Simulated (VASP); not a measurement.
# TiPd (Pm-3m) in VASP: a series of runs

The runs below take TiPd through single point, with PBEsol.

All numbers are computed with VASP 6.6.1; they aren't measurements. Logs are shortened: lines on timing, memory, paths and dates and some standing lists are left out, and cuts for length are marked.

**1. The cell of the first run**

Symmetry: Pm-3m, No. 221, cubic system. Conventional cell: a = 3.180 Å, b = 3.180 Å, c = 3.180 Å, α = 90.00°, β = 90.00°, γ = 90.00°. Ti (site symmetry m-3m) has 8 Pd at 2.75 Å and 6 Ti at 3.18 Å within 3.6 Å. Pd (site symmetry m-3m) has 8 Ti at 2.75 Å and 6 Pd at 3.18 Å within 3.6 Å.

**2. Single point, PBEsol, collinear spin, ferromagnetic start**

File INCAR:

```
SYSTEM = TiPd
PREC     = Accurate       ! precision mode
ENCUT    = 520            ! plane-wave cutoff, eV
EDIFF    = 1E-7           ! SCF threshold, eV
ISMEAR   = -1             ! smearing method
SIGMA    = 0.05           ! smearing width, eV
LREAL    = .False.        ! projectors in reciprocal space
LASPH    = .True.         ! aspherical terms in the spheres
NELM     = 150            ! most SCF steps
ALGO     = Normal         ! electronic algorithm
ISIF     = 2              ! what is computed and relaxed
LWAVE    = .False.        ! write WAVECAR
LCHARG   = .False.        ! write CHGCAR
ISPIN    = 2              ! spin polarisation
MAGMOM   = 0.2 0.2        ! initial moments
LORBIT   = 11             ! projections on sites
NUPDOWN  = 0.4            ! fixed moment
LMAXMIX  = 4              ! l up to which the mixer works
GGA      = PS             ! functional
NBANDS   = 22             ! bands
```

File KPOINTS:

```
Automatic mesh
0
Gamma
  10 10 10
  0 0 0
```

File POSCAR:

```
TiPd
1.0
    3.1800000000      0.0000000000      0.0000000000
    0.0000000000      3.1800000000      0.0000000000
    0.0000000000      0.0000000000      3.1800000000
Ti Pd
1 1
Direct
    0.5000000000      0.5000000000      0.5000000000
    0.0000000000      0.0000000000      0.0000000000
```

Potentials or basis: VASP PAW PBE potentials, release 64 (Ti_sv, Pd).

On the command line:

```
$ cat potpaw_PBE.64/Ti_sv/POTCAR potpaw_PBE.64/Pd/POTCAR > POTCAR
$ mpirun -np 1 vasp_std > vasp.out
```

OUTCAR:

```text
SYSTEM = TiPd
   PREC = Accurate
   ENCUT = 520
   EDIFF = 1E-7
   ISMEAR = -1
   LREAL = .False.
   LASPH = .True.
   NELM = 150
   ISIF = 2
   ISPIN = 2
   LORBIT = 11
   NUPDOWN = 0.4
   GGA = PS

 ion  position               nearest neighbor table
   1  0.500  0.500  0.500-   2 2.75   2 2.75   2 2.75   2 2.75   2 2.75   2 2.75   2 2.75   2 2.75

   2  0.000  0.000  0.000-   1 2.75   1 2.75   1 2.75   1 2.75   1 2.75   1 2.75   1 2.75   1 2.75

  LATTYP: Found a simple cubic cell.
 ALAT       =     3.1800000000

  Lattice vectors:

 A1 = (   3.1800000000,   0.0000000000,   0.0000000000)
 A2 = (   0.0000000000,   3.1800000000,   0.0000000000)
 A3 = (   0.0000000000,   0.0000000000,   3.1800000000)

Analysis of symmetry for initial positions (statically):
=====================================================================
 Subroutine PRICEL returns:
 Original cell was already a primitive cell.

 Routine SETGRP: Setting up the symmetry group for a
 simple cubic supercell.

 Subroutine GETGRP returns: Found 48 space group operations
 (whereof 48 operations were pure point group operations)
 out of a pool of 48 trial point group operations.

The static configuration has the point symmetry O_h .

Analysis of symmetry for dynamics (positions and initial velocities):
=====================================================================
 Subroutine PRICEL returns:
 Original cell was already a primitive cell.

 Routine SETGRP: Setting up the symmetry group for a
 simple cubic supercell.

 Subroutine GETGRP returns: Found 48 space group operations
 (whereof 48 operations were pure point group operations)
 out of a pool of 48 trial point group operations.

The dynamic configuration has the point symmetry O_h .

Analysis of structural, dynamic, and magnetic symmetry:
=====================================================================
 Subroutine PRICEL returns:
 Original cell was already a primitive cell.

 Routine SETGRP: Setting up the symmetry group for a
 simple cubic supercell.

 Subroutine GETGRP returns: Found 48 space group operations
 (whereof 48 operations were pure point group operations)
 out of a pool of 48 trial point group operations.

The overall configuration has the point symmetry O_h .

 Subroutine INISYM returns: Found 48 space group operations
 (whereof 48 operations are pure point group operations),
 and found     1 'primitive' translations

----------------------------------------------------------------------------------------

                                     Primitive cell

  volume of cell :      32.1574

  direct lattice vectors                    reciprocal lattice vectors
     3.180000000  0.000000000  0.000000000     0.314465409  0.000000000  0.000000000
     0.000000000  3.180000000  0.000000000     0.000000000  0.314465409  0.000000000
     0.000000000  0.000000000  3.180000000     0.000000000  0.000000000  0.314465409

  length of vectors
     3.180000000  3.180000000  3.180000000     0.314465409  0.314465409  0.314465409

  position of ions in fractional coordinates (direct lattice)
     0.500000000  0.500000000  0.500000000
     0.000000000  0.000000000  0.000000000

  ion indices of the primitive-cell ions
   primitive index   ion index
                 1           1
                 2           2

----------------------------------------------------------------------------------------

 KPOINTS: Automatic mesh

Automatic generation of k-mesh.
 Grid dimensions read from file:
 generate k-points for:   10   10   10

 Generating k-lattice:

  Cartesian coordinates                     Fractional coordinates (reciprocal lattice)
     0.031446541  0.000000000  0.000000000     0.100000000  0.000000000  0.000000000
     0.000000000  0.031446541  0.000000000     0.000000000  0.100000000  0.000000000
     0.000000000  0.000000000  0.031446541     0.000000000  0.000000000  0.100000000

  Length of vectors
     0.031446541  0.031446541  0.031446541

  Shift w.r.t. Gamma in fractional coordinates (k-lattice)
     0.000000000  0.000000000  0.000000000

 Subroutine IBZKPT returns following result:
 ===========================================

 Found     56 irreducible k-points:

 Following reciprocal coordinates:
            Coordinates               Weight
  0.000000  0.000000  0.000000      1.000000
  0.100000  0.000000  0.000000      6.000000
  0.200000  0.000000  0.000000      6.000000
  0.300000  0.000000  0.000000      6.000000
  0.400000  0.000000  0.000000      6.000000
  0.500000  0.000000  0.000000      3.000000
[... 16 lines left out ...]
  0.200000  0.100000  0.100000     24.000000
  0.300000  0.100000  0.100000     24.000000
 [... further k-points ...]
   k-points           NKPTS =     56   k-points in BZ     NKDIM =     56   number of bands    NBANDS=     22
   number of dos      NEDOS =    301   number of ions     NIONS =      2
   total plane-waves  NPLWV =  13824
   dimension x,y,z NGX =    24 NGY =   24 NGZ =   24
   dimension x,y,z NGXF=    48 NGYF=   48 NGZF=   48
   ions per type =               1   1
   NGX,Y,Z   is equivalent  to a cutoff of  12.55, 12.55, 12.55 a.u.
   NGXF,Y,Z  is equivalent  to a cutoff of  25.09, 25.09, 25.09 a.u.
 SYSTEM =  TiPd
   PREC   = accura    normal or accurate (medium, high low for compatibility)
   ISTART =      0    job   : 0-new  1-cont  2-samecut
   ICHARG =      2    charge: 1-file 2-atom 10-const
   ISPIN  =      2    spin polarized calculation?
   LNONCOLLINEAR =      F non collinear calculations
   LSORBIT =      F    spin-orbit coupling
   LASPH  =      T    aspherical Exc in radial PAW
   ENCUT  =  520.0 eV  38.22 Ry    6.18 a.u.   5.91  5.91  5.91*2*pi/ulx,y,z
   NELM   =    150;   NELMIN=  2; NELMDL= -5     # of ELM steps
   EDIFF  = 0.1E-06   stopping-criterion for ELM
   LREAL  =      F    real-space projection
   EDIFFG = 0.1E-05   stopping-criterion for IOM
   NSW    =      0    number of steps for IOM
   IBRION =     -1    ionic relax: 0-MD 1-quasi-New 2-CG
   NFREE  =      0    steps in history (QN), initial steepest desc. (CG)
   ISIF   =      2    stress and relaxation
   ISYM   =      2    0-nonsym 1-usesym 2-fastsym
   POTIM  = 0.5000    time-step for ionic-motion
   TEBEG  =    0.0;   TEEND  =   0.0 temperature during run
   PSTRESS=    0.0 pullay stress
   NELECT =      22.0000    total number of electrons
   NUPDOWN=       0.4000    fix difference up-down
   EMIN   =  10.00;   EMAX   =-10.00  energy-range for DOS
   EFERMI =   0.00;   METHOD = LEGACY
   ISMEAR =    -1;   SIGMA  =   0.05  broadening in eV -4-tet -1-fermi 0-gaus
   EFERMI_NEDOS =   21; number of points for ismear=-14 and -15
   IALGO  =     38    algorithm
   IMIX   =      4    mixing-type and parameters
     AMIX     =   0.40;   BMIX     =  1.00
     AMIX_MAG =   1.60;   BMIX_MAG =  1.00
  volume/ion in A,a.u.               =      16.08       108.50
  Fermi-wavevector in a.u.,A,eV,Ry     =   1.442520  2.725968 28.311885  2.080865
  Thomas-Fermi vector in A             =   2.561031
   LORBIT       =     11    0 simple, 1 ext, 2 COOP (PROOUT), +10 PAW based schemes
   GGA     = PS    functional components
   LHFCALC =     F    Hartree Fock is set to
   AEXX    =    0.0000 exact exchange contribution
   IVDW    =     0    specifies the selected vdW correction
   LEPSILON=     F    determine dielectric tensor
   LRPA    =     F    only Hartree local field effects (RPA)
 spin polarized calculation
  energy-cutoff  :      520.00
  volume of cell :       32.16
 maximum number of plane-waves:       912
 NGX is ok and might be reduce to    24
   NGX = 11   NGY = 11   NGZ = 11

 number of electron      21.9999991 magnetization       0.3999999

 Free energy of the ion-electron system (eV)
  ---------------------------------------------------
  ext. energy  EPLUGINS =         0.00000000
  ---------------------------------------------------
  free energy    TOTEN  =       -15.23015812 eV

  energy without entropy =      -15.20481144  energy(sigma->0) =      -15.21748478

 E-fermi :   9.4206     XC(G=0): -12.4439

 val. band max:        9.4923066496   @ k =   0.4000   0.4000   0.0000
 cond. band min:       9.4219282609   @ k =   0.3000   0.1000   0.0000
 fundamental gap:     -0.0703783887
 Fermi energy:         9.5062391190

 spin component 1

 k-point     1 :       0.0000    0.0000    0.0000
  band No.  band energies     occupation
      1     -47.9614      1.00000
      2     -24.2106      1.00000
      3     -24.2106      1.00000
      4     -24.2106      1.00000
      5       2.1120      1.00000
      6       4.3624      1.00000
[... 14 lines left out ...]
     21      26.1715      0.00000
     22      27.0573      0.00000

 k-point     2 :       0.1000    0.0000    0.0000
  band No.  band energies     occupation
      1     -47.9600      1.00000
      2     -24.2262      1.00000
      3     -24.2098      1.00000
      4     -24.2098      1.00000
      5       2.2920      1.00000
      6       4.4302      1.00000
[... 14 lines left out ...]
     21      26.7336      0.00000
     22      26.8796      0.00000

 k-point     3 :       0.2000    0.0000    0.0000
  band No.  band energies     occupation
      1     -47.9563      1.00000
      2     -24.2667      1.00000
      3     -24.2075      1.00000
      4     -24.2075      1.00000
      5       2.8069      1.00000
      6       4.6212      1.00000
[... 14 lines left out ...]
     21      26.0721      0.00000
     22      27.5987      0.00000
[... 476 lines left out ...]
 k-point    23 :       0.2000    0.1000    0.1000
  band No.  band energies     occupation
      1     -47.9536      1.00000
      2     -24.2640      1.00000
      3     -24.2218      1.00000
      4     -24.2205      1.00000
      5       3.1232      1.00000
      6       4.7808      1.00000
[... 14 lines left out ...]
     21      25.6935      0.00000
     22      26.3799      0.00000

 k-point    24 :       0.3000    0.1000    0.1000
  band No.  band energies     occupation
      1     -47.9492      1.00000
      2     -24.3127      1.00000
      3     -24.2179      1.00000
      4     -24.2177      1.00000
      5       3.8136      1.00000
      6       5.0168      1.00000
[... 14 lines left out ...]
     21      25.5200      0.00000
     22      25.7914      0.00000

 [... further k-points ...]

 spin component 2

 k-point     1 :       0.0000    0.0000    0.0000
  band No.  band energies     occupation
      1     -47.6978      1.00000
      2     -23.9460      1.00000
      3     -23.9460      1.00000
      4     -23.9460      1.00000
      5       2.2258      1.00000
      6       4.4549      1.00000
[... 14 lines left out ...]
     21      26.3582      0.00000
     22      27.1630      0.00000

 k-point     2 :       0.1000    0.0000    0.0000
  band No.  band energies     occupation
      1     -47.6964      1.00000
      2     -23.9615      1.00000
      3     -23.9451      1.00000
      4     -23.9451      1.00000
      5       2.4058      1.00000
      6       4.5204      1.00000
[... 14 lines left out ...]
     21      26.8429      0.00000
     22      27.0609      0.00000

 k-point     3 :       0.2000    0.0000    0.0000
  band No.  band energies     occupation
      1     -47.6927      1.00000
      2     -24.0020      1.00000
      3     -23.9428      1.00000
      4     -23.9428      1.00000
      5       2.9198      1.00000
      6       4.7042      1.00000
[... 14 lines left out ...]
     21      26.1871      0.00000
     22      27.7064      0.00000
[... 476 lines left out ...]
 k-point    23 :       0.2000    0.1000    0.1000
  band No.  band energies     occupation
      1     -47.6901      1.00000
      2     -23.9994      1.00000
      3     -23.9572      1.00000
      4     -23.9558      1.00000
      5       3.2358      1.00000
      6       4.8626      1.00000
[... 14 lines left out ...]
     21      25.7941      0.00000
     22      26.4910      0.00000

 k-point    24 :       0.3000    0.1000    0.1000
  band No.  band energies     occupation
      1     -47.6856      1.00000
      2     -24.0481      1.00000
      3     -23.9533      1.00000
      4     -23.9530      1.00000
      5       3.9203      1.00000
      6       5.0872      1.00000
[... 14 lines left out ...]
     21      25.6445      0.00000
     22      25.9272      0.00000

 [... further k-points ...]

------------------------ aborting loop because EDIFF is reached ----------------------------------------

  FORCE on cell =-STRESS in cart. coord.  units (eV):
  Direction    XX          YY          ZZ          XY          YZ          ZX
  --------------------------------------------------------------------------------------
  -------------------------------------------------------------------------------------
  Total       -1.3623608     -1.3623608     -1.3623608     -0.0000000     -0.0000000     -0.0000000
  in kB      -67.8767979    -67.8767979    -67.8767979     -0.0000000     -0.0000000     -0.0000000
  external PRESSURE =     -67.8767979 kB  Pullay stress =       0.0000000 kB

 VOLUME and BASIS-vectors are now :
 -----------------------------------------------------------------------------
  energy-cutoff  :      520.00
  volume of cell :       32.16
      direct lattice vectors                 reciprocal lattice vectors
     3.180000000  0.000000000  0.000000000     0.314465409  0.000000000  0.000000000
     0.000000000  3.180000000  0.000000000     0.000000000  0.314465409  0.000000000
     0.000000000  0.000000000  3.180000000     0.000000000  0.000000000  0.314465409

 POSITION                                       TOTAL-FORCE (eV/Angst)
 -----------------------------------------------------------------------------------
      1.59000      1.59000      1.59000         0.000000      0.000000      0.000000
      0.00000      0.00000      0.00000         0.000000      0.000000      0.000000
 -----------------------------------------------------------------------------------
    total drift:                                0.000000      0.000000     -0.000000

  FREE ENERGIE OF THE ION-ELECTRON SYSTEM (eV)
  ---------------------------------------------------
  free  energy   TOTEN  =       -15.2301581218 eV

  energy  without entropy=      -15.2048114374  energy(sigma->0) =      -15.21748478

 total charge

# of ion       s       p       d       tot
------------------------------------------
    1        2.216   6.130   1.785  10.131
    2        0.603   0.513   8.444   9.560
--------------------------------------------------
tot          2.819   6.643  10.229  19.691

 magnetization (x)

# of ion       s       p       d       tot
------------------------------------------
    1        0.003   0.007   0.266   0.276
    2       -0.001   0.016   0.035   0.050
--------------------------------------------------
tot          0.002   0.023   0.301   0.326
```

Run time: 88 s. Hardware: 1 thread of AMD EPYC 7R43 (Zen 3), shared host; peak memory 0.15 GiB.

What came out:

| Item | Value |
| --- | --- |
| Free energy | -15.2302 eV |
| Pressure | -6.8 GPa |
| Net moment | 0.40 μB per cell |
| Site moments | Ti +0.28; Pd +0.05 μB |
| Valence electrons inside the program's atomic spheres | Ti 10.13; Pd 9.56 |

Caveat: the PAW data sets were made with another functional, which shifts forces and pressure a little; the total moment is fixed, so each spin has its own Fermi level.

(Continued in part 2 of 2.)
